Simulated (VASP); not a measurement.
# VIr3 (Pm-3m) in VASP: single point with PBEsol

Aim: the single point of VIr3 with PBEsol.

Program: VASP 6.6.1. These are calculated values, not measurements. Logs are shortened: lines on timing, memory, paths and dates and some standing lists are left out, and cuts for length are marked.

## (1) The crystal as given

Symmetry: Pm-3m, No. 221, cubic system. Conventional cell: a = 3.812 Å, b = 3.812 Å, c = 3.812 Å, α = 90.00°, β = 90.00°, γ = 90.00°. V (site symmetry m-3m) is surrounded by 12 Ir at 2.70 Å. Ir (site symmetry 4/mmm) has 4 V at 2.70 Å and 8 Ir at 2.70 Å as nearest neighbours.

## (2) Single point, PBEsol, collinear spin, typed start

Contents of INCAR:

```
SYSTEM = VIr3
ALGO = Normal ; EDIFF = 1E-6
ENCUT = 520 ; GGA = PS
ISIF = 2 ; ISMEAR = -1
ISPIN = 2 ; LASPH = .TRUE.
LCHARG = .FALSE. ; LMAXMIX = 4
LORBIT = 11 ; LREAL = .FALSE.
LWAVE = .FALSE. ; MAGMOM = 2 0 0 0
NBANDS = 32 ; NELM = 150
PREC = Accurate ; SIGMA = 0.15
```

Contents of KPOINTS:

```
k-points
0
G
  6 6 6
  0 0 0
```

Contents of POSCAR:

```
VIr3
1.0
    3.8120000000      0.0000000000      0.0000000000
    0.0000000000      3.8120000000      0.0000000000
    0.0000000000      0.0000000000      3.8120000000
V Ir
1 3
Direct
    0.0000000000      0.0000000000      0.0000000000
    0.0000000000      0.5000000000      0.5000000000
    0.5000000000      0.0000000000      0.5000000000
    0.5000000000      0.5000000000      0.0000000000
```

Potentials or basis: VASP PAW PBE potentials, release 64 (V_sv, Ir).

Run with:

```
> cat potpaw_PBE.64/V_sv/POTCAR potpaw_PBE.64/Ir/POTCAR > POTCAR
> mpirun -np 1 vasp_std > vasp.out
```

OUTCAR:

```text
SYSTEM = VIr3
   EDIFF = 1E-6
   ENCUT = 520
   GGA = PS
   ISIF = 2
   ISMEAR = -1
   ISPIN = 2
   LASPH = .TRUE.
   LORBIT = 11
   LREAL = .FALSE.
   NELM = 150
   PREC = Accurate

 ion  position               nearest neighbor table
   1  0.000  0.000  0.000-   2 2.70   3 2.70   4 2.70   2 2.70   3 2.70   2 2.70   4 2.70   2 2.70
                             3 2.70   4 2.70   3 2.70   4 2.70
   2  0.000  0.500  0.500-   1 2.70   3 2.70   4 2.70   1 2.70   4 2.70   1 2.70   3 2.70   1 2.70
                             3 2.70   4 2.70   4 2.70   3 2.70
   3  0.500  0.000  0.500-   1 2.70   2 2.70   4 2.70   1 2.70   4 2.70   2 2.70   4 2.70   4 2.70
                             1 2.70   2 2.70   1 2.70   2 2.70
   4  0.500  0.500  0.000-   1 2.70   2 2.70   3 2.70   2 2.70   3 2.70   1 2.70   3 2.70   3 2.70
                             1 2.70   2 2.70   2 2.70   1 2.70

  LATTYP: Found a simple cubic cell.
 ALAT       =     3.8120000000

  Lattice vectors:

 A1 = (   3.8120000000,   0.0000000000,   0.0000000000)
 A2 = (   0.0000000000,   3.8120000000,   0.0000000000)
 A3 = (   0.0000000000,   0.0000000000,   3.8120000000)

Analysis of symmetry for initial positions (statically):
=====================================================================
 Subroutine PRICEL returns:
 Original cell was already a primitive cell.

 Routine SETGRP: Setting up the symmetry group for a
 simple cubic supercell.

 Subroutine GETGRP returns: Found 48 space group operations
 (whereof 48 operations were pure point group operations)
 out of a pool of 48 trial point group operations.

The static configuration has the point symmetry O_h .

Analysis of symmetry for dynamics (positions and initial velocities):
=====================================================================
 Subroutine PRICEL returns:
 Original cell was already a primitive cell.

 Routine SETGRP: Setting up the symmetry group for a
 simple cubic supercell.

 Subroutine GETGRP returns: Found 48 space group operations
 (whereof 48 operations were pure point group operations)
 out of a pool of 48 trial point group operations.

The dynamic configuration has the point symmetry O_h .

Analysis of structural, dynamic, and magnetic symmetry:
=====================================================================
 Subroutine PRICEL returns:
 Original cell was already a primitive cell.

 Routine SETGRP: Setting up the symmetry group for a
 simple cubic supercell.

 Subroutine GETGRP returns: Found 48 space group operations
 (whereof 48 operations were pure point group operations)
[... 130 lines left out ...]
   LEPSILON=     F    determine dielectric tensor
   LRPA    =     F    only Hartree local field effects (RPA)
 spin polarized calculation
  energy-cutoff  :      520.00
  volume of cell :       55.39
 maximum number of plane-waves:      1506
   NGX = 15   NGY = 15   NGZ = 15

 number of electron      39.9999974 magnetization      -0.0007483

 number of electron      39.9999974 magnetization       0.0001024

 Free energy of the ion-electron system (eV)
  ---------------------------------------------------
  ext. energy  EPLUGINS =         0.00000000
  ---------------------------------------------------
  free energy    TOTEN  =       -41.16623871 eV

  energy without entropy =      -40.96824057  energy(sigma->0) =      -41.06723964

 E-fermi :  10.1674     XC(G=0): -13.9120

 val. band max:       10.1434238570   @ k =   0.1667   0.1667   0.0000
 cond. band min:      10.1773550367   @ k =   0.3333   0.3333   0.0000
 fundamental gap:      0.0339311797
 Fermi energy:        10.1674120476

 spin component 1

 k-point     1 :       0.0000    0.0000    0.0000
  band No.  band energies     occupation
      1     -54.4256      1.00000
      2     -28.3603      1.00000
      3     -28.3603      1.00000
      4     -28.3603      1.00000
      5      -0.1046      1.00000
      6       2.7249      1.00000
[... 689 lines left out ...]
     31      17.4904      0.00000
     32      20.6077      0.00000
 Fermi energy:        10.1674120476

 spin component 2

 k-point     1 :       0.0000    0.0000    0.0000
  band No.  band energies     occupation
      1     -54.4260      1.00000
      2     -28.3607      1.00000
      3     -28.3607      1.00000
      4     -28.3607      1.00000
      5      -0.1046      1.00000
      6       2.7250      1.00000
[... 689 lines left out ...]
     31      17.4904      0.00000
     32      20.6076      0.00000

------------------------ aborting loop because EDIFF is reached ----------------------------------------

  FORCE on cell =-STRESS in cart. coord.  units (eV):
  Direction    XX          YY          ZZ          XY          YZ          ZX
  --------------------------------------------------------------------------------------
  -------------------------------------------------------------------------------------
  Total       -1.3665301     -1.3665301     -1.3665301     -0.0000000      0.0000000     -0.0000000
  in kB      -39.5249298    -39.5249298    -39.5249298     -0.0000000      0.0000000     -0.0000000
  external PRESSURE =     -39.5249298 kB  Pullay stress =       0.0000000 kB

 VOLUME and BASIS-vectors are now :
 -----------------------------------------------------------------------------
  energy-cutoff  :      520.00
  volume of cell :       55.39
      direct lattice vectors                 reciprocal lattice vectors
     3.812000000  0.000000000  0.000000000     0.262329486  0.000000000  0.000000000
     0.000000000  3.812000000  0.000000000     0.000000000  0.262329486  0.000000000
     0.000000000  0.000000000  3.812000000     0.000000000  0.000000000  0.262329486

 POSITION                                       TOTAL-FORCE (eV/Angst)
 -----------------------------------------------------------------------------------
      0.00000      0.00000      0.00000         0.000000      0.000000      0.000000
      0.00000      1.90600      1.90600         0.000000      0.000000      0.000000
      1.90600      0.00000      1.90600         0.000000      0.000000      0.000000
      1.90600      1.90600      0.00000         0.000000      0.000000      0.000000
 -----------------------------------------------------------------------------------
    total drift:                               -0.000000      0.000000      0.000000

  FREE ENERGIE OF THE ION-ELECTRON SYSTEM (eV)
  ---------------------------------------------------
  free  energy   TOTEN  =       -41.1662387131 eV

  energy  without entropy=      -40.9682405730  energy(sigma->0) =      -41.06723964

 total charge

# of ion       s       p       d       tot
------------------------------------------
    1        2.290   6.246   2.979  11.516
    2        0.711   0.761   6.994   8.466
    3        0.711   0.761   6.994   8.466
    4        0.711   0.761   6.994   8.466
--------------------------------------------------
tot          4.425   8.530  23.960  36.915

 magnetization (x)

# of ion       s       p       d       tot
------------------------------------------
    1       -0.000  -0.000  -0.000  -0.000
    2        0.000  -0.000   0.000   0.000
    3        0.000  -0.000   0.000   0.000
    4        0.000  -0.000   0.000   0.000
--------------------------------------------------
tot          0.000  -0.000   0.000  -0.000
```

stdout:

```text
POSCAR found type information on POSCAR V Ir
 POSCAR found :  2 types and       4 ions
 scaLAPACK will be used
 -----------------------------------------------------------------------------
|                                                                             |
|                                                                             |
|     You enforced a specific xc type in the INCAR file but a different       |
|     I HOPE YOU KNOW WHAT YOU ARE DOING!                                     |
|                                                                             |
 -----------------------------------------------------------------------------

 LDA part: xc-table for (Slater+PW92), standard interpolation
 POSCAR, INCAR and KPOINTS ok, starting setup
 FFT: planning ... GRIDC
 FFT: planning ... GRID_SOFT
 FFT: planning ... GRID
 WAVECAR not read
 entering main loop
```

It took 50 s on 1 thread of Intel Xeon Platinum 8375C at 2.90GHz (Ice Lake), shared host; peak memory 0.21 GiB.

What came out:

| Item | Value |
| --- | --- |
| Free energy | -41.1662 eV |
| Pressure | -4.0 GPa |
| Band gap on the k mesh | none (metal or under the smearing width) |
| Net moment | 0.00 μB per cell |
| Valence electrons inside the program's atomic spheres | V 11.52; Ir 8.47 |

Caveat: the PAW data sets were made with another functional, which shifts forces and pressure a little.
